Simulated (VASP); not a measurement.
# AlAg (P-6m2) in VASP: notebook

The runs below take AlAg through single point, relaxation of cell and atoms, with r2SCAN.

All numbers are computed with VASP 6.6.1; they aren't measurements. Logs are shortened: lines on timing, memory, paths and dates and some standing lists are left out, and cuts for length are marked.

## Step 1: The cell of the first run

It takes space group P-6m2 (No. 187, hexagonal). The conventional cell has a = 2.937 Å, b = 2.937 Å, c = 4.397 Å, α = 90.00°, β = 90.00°, γ = 120.00°. Within 3.7 Å of Al (site symmetry -6m2) lie 6 Ag at 2.78 Å and 6 Al at 2.94 Å. Within 3.7 Å of Ag (site symmetry -6m2) lie 6 Al at 2.78 Å and 6 Ag at 2.94 Å.

## Step 2: Single point, r2SCAN

The input, POSCAR:

```
AlAg
1.0
    2.9368901725      0.0000000029      0.0000000000
   -1.4684450888      2.5434214961      0.0000000000
    0.0000000000      0.0000000000      4.3972295273
Al Ag
1 1
Direct
    0.0000000000      0.0000000000      0.5000000000
    0.6666666667      0.3333333333      0.0000000000
```

The input, INCAR.step1:

```
ALGO = Normal
EDIFF = 1E-4
ENCUT = 520
GGA = PE
ISMEAR = 0
LASPH = T
LCHARG = F
LREAL = F
LWAVE = T
NBANDS = 14
NELM = 60
PREC = Accurate
SIGMA = 0.1
```

The input, INCAR.step2:

```
ALGO = Normal
EDIFF = 1E-7
ENCUT = 520
ISIF = 2
ISMEAR = 0
ISTART = 1
LASPH = T
LCHARG = F
LMIXTAU = T
LREAL = F
LWAVE = F
METAGGA = R2SCAN
NBANDS = 14
NELM = 60
PREC = Accurate
SIGMA = 0.1
```

The input, KPOINTS:

```
k-points
0
Gamma
  10 10 6
```

Potentials or basis: VASP PAW PBE potentials, release 64 (Al, Ag).

On the command line:

```sh
> cat potpaw_PBE.64/Al/POTCAR potpaw_PBE.64/Ag/POTCAR > POTCAR
> cp INCAR.step1 INCAR
> mpirun -np 1 vasp_std > vasp.out
> cp INCAR.step2 INCAR
> mpirun -np 1 vasp_std > vasp.out
```

OUTCAR:

```text
EDIFF = 1E-7
   ENCUT = 520
   ISIF = 2
   ISMEAR = 0
   ISTART = 1
   LASPH = T
   LREAL = F
   METAGGA = R2SCAN
   NELM = 60
   PREC = Accurate

 ion  position               nearest neighbor table
   1  0.000  0.000  0.500-   2 2.78   2 2.78   2 2.78   2 2.78   2 2.78   2 2.78
   2  0.667  0.333  0.000-   1 2.78   1 2.78   1 2.78   1 2.78   1 2.78   1 2.78

  LATTYP: Found a hexagonal cell.
 ALAT       =     2.9368901725
 C/A-ratio  =     1.4972400291

  Lattice vectors:

 A1 = (   2.9368901725,   0.0000000029,   0.0000000000)
 A2 = (  -1.4684450888,   2.5434214961,   0.0000000000)
 A3 = (   0.0000000000,   0.0000000000,   4.3972295273)

Analysis of symmetry for initial positions (statically):
=====================================================================
 Subroutine PRICEL returns:
 Original cell was already a primitive cell.

 Routine SETGRP: Setting up the symmetry group for a
 hexagonal supercell.

 Subroutine GETGRP returns: Found 12 space group operations
 (whereof 12 operations were pure point group operations)
 out of a pool of 24 trial point group operations.

The static configuration has the point symmetry D_3h.

Analysis of symmetry for dynamics (positions and initial velocities):
=====================================================================
 Subroutine PRICEL returns:
 Original cell was already a primitive cell.

 Routine SETGRP: Setting up the symmetry group for a
 hexagonal supercell.

 Subroutine GETGRP returns: Found 12 space group operations
 (whereof 12 operations were pure point group operations)
 out of a pool of 24 trial point group operations.

The dynamic configuration has the point symmetry D_3h.

 Subroutine INISYM returns: Found 12 space group operations
 (whereof 12 operations are pure point group operations),
 and found     1 'primitive' translations

----------------------------------------------------------------------------------------

                                     Primitive cell

  volume of cell :      32.8462

  direct lattice vectors                    reciprocal lattice vectors
     2.936890173  0.000000003  0.000000000     0.340496219  0.196585584  0.000000000
    -1.468445089  2.543421496  0.000000000    -0.000000000  0.393171168  0.000000000
     0.000000000  0.000000000  4.397229527     0.000000000  0.000000000  0.227415920

  length of vectors
     2.936890173  2.936890173  4.397229527     0.393171168  0.393171168  0.227415920

  position of ions in fractional coordinates (direct lattice)
     0.000000000  0.000000000  0.500000000
     0.666666667  0.333333333  0.000000000

  ion indices of the primitive-cell ions
   primitive index   ion index
                 1           1
                 2           2

----------------------------------------------------------------------------------------

 KPOINTS: k-points

Automatic generation of k-mesh.
 Grid dimensions read from file:
 generate k-points for:   10   10    6

 Generating k-lattice:

  Cartesian coordinates                     Fractional coordinates (reciprocal lattice)
     0.034049622  0.019658558  0.000000000     0.100000000 -0.000000000  0.000000000
    -0.000000000  0.039317117  0.000000000     0.000000000  0.100000000  0.000000000
     0.000000000  0.000000000  0.037902653     0.000000000  0.000000000  0.166666667

  Length of vectors
     0.039317117  0.039317117  0.037902653

  Shift w.r.t. Gamma in fractional coordinates (k-lattice)
     0.000000000  0.000000000  0.000000000

 Subroutine IBZKPT returns following result:
 ===========================================

 Found     56 irreducible k-points:

 Following reciprocal coordinates:
            Coordinates               Weight
  0.000000  0.000000  0.000000      1.000000
  0.100000  0.000000  0.000000      6.000000
  0.200000  0.000000  0.000000      6.000000
  0.300000  0.000000  0.000000      6.000000
  0.400000  0.000000  0.000000      6.000000
  0.500000  0.000000  0.000000      3.000000
[... 16 lines left out ...]
  0.300000  0.100000  0.166667     24.000000
  0.400000  0.100000  0.166667     24.000000
 [... further k-points ...]
   k-points           NKPTS =     56   k-points in BZ     NKDIM =     56   number of bands    NBANDS=     14
   number of dos      NEDOS =    301   number of ions     NIONS =      2
   total plane-waves  NPLWV =  20736
   dimension x,y,z NGX =    24 NGY =   24 NGZ =   36
   dimension x,y,z NGXF=    48 NGYF=   48 NGZF=   72
   ions per type =               1   1
   NGX,Y,Z   is equivalent  to a cutoff of  13.59, 13.59, 13.61 a.u.
   NGXF,Y,Z  is equivalent  to a cutoff of  27.17, 27.17, 27.22 a.u.
 SYSTEM =  unknown system
   PREC   = accura    normal or accurate (medium, high low for compatibility)
   ISTART =      1    job   : 0-new  1-cont  2-samecut
   ICHARG =      0    charge: 1-file 2-atom 10-const
   ISPIN  =      1    spin polarized calculation?
   LNONCOLLINEAR =      F non collinear calculations
   LSORBIT =      F    spin-orbit coupling
   LASPH  =      T    aspherical Exc in radial PAW
   ENCUT  =  520.0 eV  38.22 Ry    6.18 a.u.   5.46  5.46  8.18*2*pi/ulx,y,z
   NELM   =     60;   NELMIN=  2; NELMDL=  0     # of ELM steps
   EDIFF  = 0.1E-06   stopping-criterion for ELM
   LREAL  =      F    real-space projection
   EDIFFG = 0.1E-05   stopping-criterion for IOM
   NSW    =      0    number of steps for IOM
   IBRION =     -1    ionic relax: 0-MD 1-quasi-New 2-CG
   NFREE  =      0    steps in history (QN), initial steepest desc. (CG)
   ISIF   =      2    stress and relaxation
   ISYM   =      2    0-nonsym 1-usesym 2-fastsym
   POTIM  = 0.5000    time-step for ionic-motion
   TEBEG  =    0.0;   TEEND  =   0.0 temperature during run
   PSTRESS=    0.0 pullay stress
   NELECT =      14.0000    total number of electrons
   NUPDOWN=      -1.0000    fix difference up-down
   EMIN   =  10.00;   EMAX   =-10.00  energy-range for DOS
   EFERMI =   0.00;   METHOD = LEGACY
   ISMEAR =     0;   SIGMA  =   0.10  broadening in eV -4-tet -1-fermi 0-gaus
   EFERMI_NEDOS =   21; number of points for ismear=-14 and -15
   IALGO  =     38    algorithm
   IMIX   =      4    mixing-type and parameters
     AMIX     =   0.40;   BMIX     =  1.00
     AMIX_MAG =   1.60;   BMIX_MAG =  1.00
  volume/ion in A,a.u.               =      16.42       110.83
  Fermi-wavevector in a.u.,A,eV,Ry     =   1.232033  2.328205 20.652366  1.517906
  Thomas-Fermi vector in A             =   2.366819
   LORBIT       =      0    0 simple, 1 ext, 2 COOP (PROOUT), +10 PAW based schemes
   METAGGA = R2SCAN    functional components
   LHFCALC =     F    Hartree Fock is set to
   AEXX    =    0.0000 exact exchange contribution
   IVDW    =     0    specifies the selected vdW correction
   LEPSILON=     F    determine dielectric tensor
   LRPA    =     F    only Hartree local field effects (RPA)
 non-spin polarized calculation
 Gauss-broadening in eV      SIGMA  =   0.10
  energy-cutoff  :      520.00
  volume of cell :       32.85
 maximum number of plane-waves:       917
 NGX is ok and might be reduce to    24
   NGX = 11   NGY = 11   NGZ = 17

 number of electron      14.0000005 magnetization

 Free energy of the ion-electron system (eV)
  ---------------------------------------------------
  ext. energy  EPLUGINS =         0.00000000
  ---------------------------------------------------
  free energy    TOTEN  =       -28.14313127 eV

  energy without entropy =      -28.14094894  energy(sigma->0) =      -28.14204011

 E-fermi :   8.8739     XC(G=0): -12.1984

 val. band max:        8.8023879619   @ k =   0.2000   0.1000   0.0000
 cond. band min:       8.9322567501   @ k =   0.4000   0.2000   0.5000
 fundamental gap:      0.1298687883
 Fermi energy:         8.8739129355

 k-point     1 :       0.0000    0.0000    0.0000
  band No.  band energies     occupation
      1      -1.9608      2.00000
      2       1.8483      2.00000
      3       3.0627      2.00000
      4       3.0627      2.00000
      5       3.8583      2.00000
      6       3.8583      2.00000
      7       6.0742      2.00000
      8       9.5567      0.00000
      9      20.5370      0.00000
     10      20.5370      0.00000
     11      21.6147      0.00000
     12      21.6147      0.00000
     13      22.3222      0.00000
     14      25.5785      0.00000

 k-point     2 :       0.1000    0.0000    0.0000
  band No.  band energies     occupation
      1      -1.7156      2.00000
      2       1.9913      2.00000
      3       2.9846      2.00000
      4       3.1951      2.00000
      5       3.5081      2.00000
      6       3.8265      2.00000
      7       6.6315      2.00000
      8       9.6874      0.00000
      9      17.7787      0.00000
     10      19.0633      0.00000
     11      20.8837      0.00000
     12      23.4599      0.00000
     13      24.1631      0.00000
     14      24.3026      0.00000

 k-point     3 :       0.2000    0.0000    0.0000
  band No.  band energies     occupation
      1      -1.0028      2.00000
      2       2.2481      2.00000
      3       2.9218      2.00000
      4       2.9308      2.00000
      5       3.5577      2.00000
      6       3.7439      2.00000
      7       7.8362      2.00000
      8      10.0966      0.00000
      9      14.3049      0.00000
     10      17.5204      0.00000
     11      19.8346      0.00000
     12      21.4579      0.00000
     13      24.6414      0.00000
     14      25.5874      0.00000

 k-point     4 :       0.3000    0.0000    0.0000
  band No.  band energies     occupation
      1       0.0864      2.00000
      2       2.1648      2.00000
      3       2.4376      2.00000
      4       3.3576      2.00000
      5       3.6435      2.00000
      6       4.0444      2.00000
      7       9.3337      0.00000
      8      10.4827      0.00000
      9      11.5386      0.00000
     10      16.3325      0.00000
     11      18.7386      0.00000
     12      18.9066      0.00000
     13      21.6653      0.00000
     14      25.1462      0.00000

 k-point     5 :       0.4000    0.0000    0.0000
  band No.  band energies     occupation
      1       1.2153      2.00000
      2       2.0918      2.00000
      3       2.1341      2.00000
      4       3.5636      2.00000
      5       3.9833      2.00000
      6       4.4771      2.00000
      7       8.2946      2.00000
      8      10.9557      0.00000
      9      12.3136      0.00000
     10      15.5594      0.00000
     11      16.3703      0.00000
[... 276 lines left out ...]
 k-point    22 :       0.2000    0.1000    0.1667
  band No.  band energies     occupation
      1      -0.1410      2.00000
      2       2.3598      2.00000
      3       2.6526      2.00000
      4       2.9010      2.00000
      5       3.6091      2.00000
      6       3.9942      2.00000
      7       7.0498      2.00000
      8      12.3270      0.00000
      9      13.2755      0.00000
     10      15.1425      0.00000
     11      19.1660      0.00000
     12      21.2316      0.00000
     13      22.0854      0.00000
     14      24.5767      0.00000

 k-point    23 :       0.3000    0.1000    0.1667
  band No.  band energies     occupation
      1       0.9470      2.00000
      2       2.1194      2.00000
      3       2.4300      2.00000
      4       3.4502      2.00000
      5       3.4795      2.00000
      6       4.5757      2.00000
      7       8.2961      2.00000
      8      10.0946      0.00000
      9      13.4957      0.00000
     10      14.5251      0.00000
     11      16.4863      0.00000
     12      19.9506      0.00000
     13      21.3587      0.00000
     14      22.1089      0.00000

 k-point    24 :       0.4000    0.1000    0.1667
  band No.  band energies     occupation
      1       1.6777      2.00000
      2       1.9270      2.00000
      3       2.4964      2.00000
      4       3.3910      2.00000
      5       4.0149      2.00000
      6       5.2671      2.00000
      7       7.2758      2.00000
      8      10.6393      0.00000
      9      12.7624      0.00000
     10      13.7897      0.00000
     11      16.3826      0.00000
     12      18.5773      0.00000
     13      20.1992      0.00000
     14      21.1920      0.00000

 [... further k-points ...]
[... 5 lines left out ...]
  --------------------------------------------------------------------------------------
  -------------------------------------------------------------------------------------
  Total       -0.0244463     -0.0244463     -0.0520864      0.0000000      0.0000000      0.0000000
  in kB       -1.1924449     -1.1924449     -2.5406779      0.0000000      0.0000000      0.0000000
  external PRESSURE =      -1.6418559 kB  Pullay stress =       0.0000000 kB

 VOLUME and BASIS-vectors are now :
 -----------------------------------------------------------------------------
  energy-cutoff  :      520.00
  volume of cell :       32.85
      direct lattice vectors                 reciprocal lattice vectors
     2.936890173  0.000000003  0.000000000     0.340496219  0.196585584  0.000000000
    -1.468445089  2.543421496  0.000000000    -0.000000000  0.393171168  0.000000000
     0.000000000  0.000000000  4.397229527     0.000000000  0.000000000  0.227415920

 POSITION                                       TOTAL-FORCE (eV/Angst)
 -----------------------------------------------------------------------------------
      0.00000      0.00000      2.19861        -0.000000      0.000000      0.000000
      1.46845      0.84781      0.00000         0.000000     -0.000000      0.000000
 -----------------------------------------------------------------------------------
    total drift:                               -0.000003      0.000002      0.000000

  FREE ENERGIE OF THE ION-ELECTRON SYSTEM (eV)
  ---------------------------------------------------
  free  energy   TOTEN  =       -28.1431312744 eV

  energy  without entropy=      -28.1409489371  energy(sigma->0) =      -28.14204011
```

It took 76 s on 1 thread of Intel Xeon Platinum 8259CL at 2.50GHz (Skylake/Cascade Lake), shared host; peak memory 0.18 GiB.

What came out:

```yaml
Free_energy: -28.1431 eV
Pressure: -0.2 GPa
Band_gap_on_the_k_mesh: zero (band 7 reaches 10.20 eV, above the bottom of band 8 at 8.28 eV)
```

Caveat: the PAW data sets were made with another functional, which shifts forces and pressure a little.

## Step 3: Relaxation of cell and atoms, r2SCAN

The input, POSCAR:

```
AlAg
1.0
    2.9263865500      0.0000000000      0.0000000000
   -1.4631932800      2.5343251000      0.0000000000
    0.0000000000      0.0000000000      4.4276044300
Al Ag
1 1
Direct
    0.0000000000      0.0000000000      0.4999999989
    0.6666666697      0.3333333281      0.0000000000
```

The input, INCAR.step1:

```
SYSTEM = AlAg
PREC     = Accurate       ! precision mode
ENCUT    = 600            ! plane-wave cutoff, eV
ISMEAR   = 0              ! smearing method
SIGMA    = 0.1            ! smearing width, eV
LREAL    = .False.        ! projectors in reciprocal space
LASPH    = .True.         ! aspherical terms in the spheres
NELM     = 60             ! most SCF steps
GGA      = PE             ! functional
ALGO     = Normal         ! electronic algorithm
EDIFF    = 1E-4           ! SCF threshold, eV
LWAVE    = .True.         ! write WAVECAR
LCHARG   = .False.        ! write CHGCAR
```

The input, INCAR.step2:

```
SYSTEM = AlAg
PREC     = Accurate       ! precision mode
ENCUT    = 600            ! plane-wave cutoff, eV
EDIFF    = 1E-6           ! SCF threshold, eV
ISMEAR   = 0              ! smearing method
SIGMA    = 0.1            ! smearing width, eV
LREAL    = .False.        ! projectors in reciprocal space
LASPH    = .True.         ! aspherical terms in the spheres
NELM     = 60             ! most SCF steps
ALGO     = Normal         ! electronic algorithm
ISIF     = 3              ! what is computed and relaxed
LWAVE    = .False.        ! write WAVECAR
LCHARG   = .False.        ! write CHGCAR
METAGGA  = R2SCAN         ! meta-GGA
LMIXTAU  = .True.       
IBRION   = 2              ! ionic algorithm
NSW      = 60             ! ionic steps
EDIFFG   = -0.02          ! ionic threshold
ISTART   = 1
```

The input, KPOINTS:

```
regular mesh
0
Gamma
  10 10 6
  0 0 0
```

Potentials or basis: VASP PAW PBE potentials, release 64 (Al, Ag).

On the command line:

```sh
> cat potpaw_PBE.64/Al/POTCAR potpaw_PBE.64/Ag/POTCAR > POTCAR
> cp INCAR.step1 INCAR
> mpirun -np 1 vasp_std > vasp.out
> cp INCAR.step2 INCAR
> mpirun -np 1 vasp_std > vasp.out
```

It took 70 s on 1 thread of Intel Xeon 6975P-C (Granite Rapids), shared host; peak memory 0.18 GiB.

The run converged. Its results:

```
Free energy               : -28.1424 eV
Energy gained by relaxing : 0.5 meV/atom
Ionic steps               : 4
Pressure after relaxing   : -0.1 GPa
Band gap on the k mesh    : zero (band 7 reaches 10.21 eV, above the bottom of band 8 at 8.29 eV)
```

The path:
| step | energy change (eV) | largest force (eV/Å) | pressure (GPa) | volume (Å³) |
| --- | --- | --- | --- | --- |
| 1 | 0.0000 | 0.0000 | -0.20 | 32.84 |
| 2 | -0.0008 | 0.0000 | 0.16 | 32.74 |
| 3 | -0.0009 | 0.0000 | 0.31 | 32.70 |
| 4 | -0.0010 | 0.0000 | -0.12 | 32.84 |

Final structure:
```yaml
crystal:
  lattice:
    - [2.93766, 0.00000, 0.00000]
    - [-1.46883, 2.54409, 0.00000]
    - [0.00000, 0.00000, 4.39360]
  atoms:
    - { symbol: Al, position: [0.00000, 0.00000, 0.50000] }
    - { symbol: Ag, position: [0.66667, 0.33333, 0.00000] }
```

Levels at points of the mesh, in eV from the Fermi level:
```
           k point  band 4  band 5  band 6  band 7  band 8  band 9  band 10  band 11
(0.00, 0.00, 0.00)   -5.81   -5.02   -5.02   -2.79    0.70   11.65    11.65    12.73
(0.50, 0.00, 0.00)   -5.34   -4.43   -4.22   -1.91    3.12    4.43     6.22     6.40
(0.00, 0.00, 0.50)   -5.81   -5.81   -5.06   -5.06    7.29   10.57    12.27    12.27
(0.50, 0.00, 0.50)   -5.41   -4.22   -3.65   -1.52   -0.59    1.40     8.26     8.29
```

Caveat: the PAW data sets were made with another functional, which shifts forces and pressure a little.
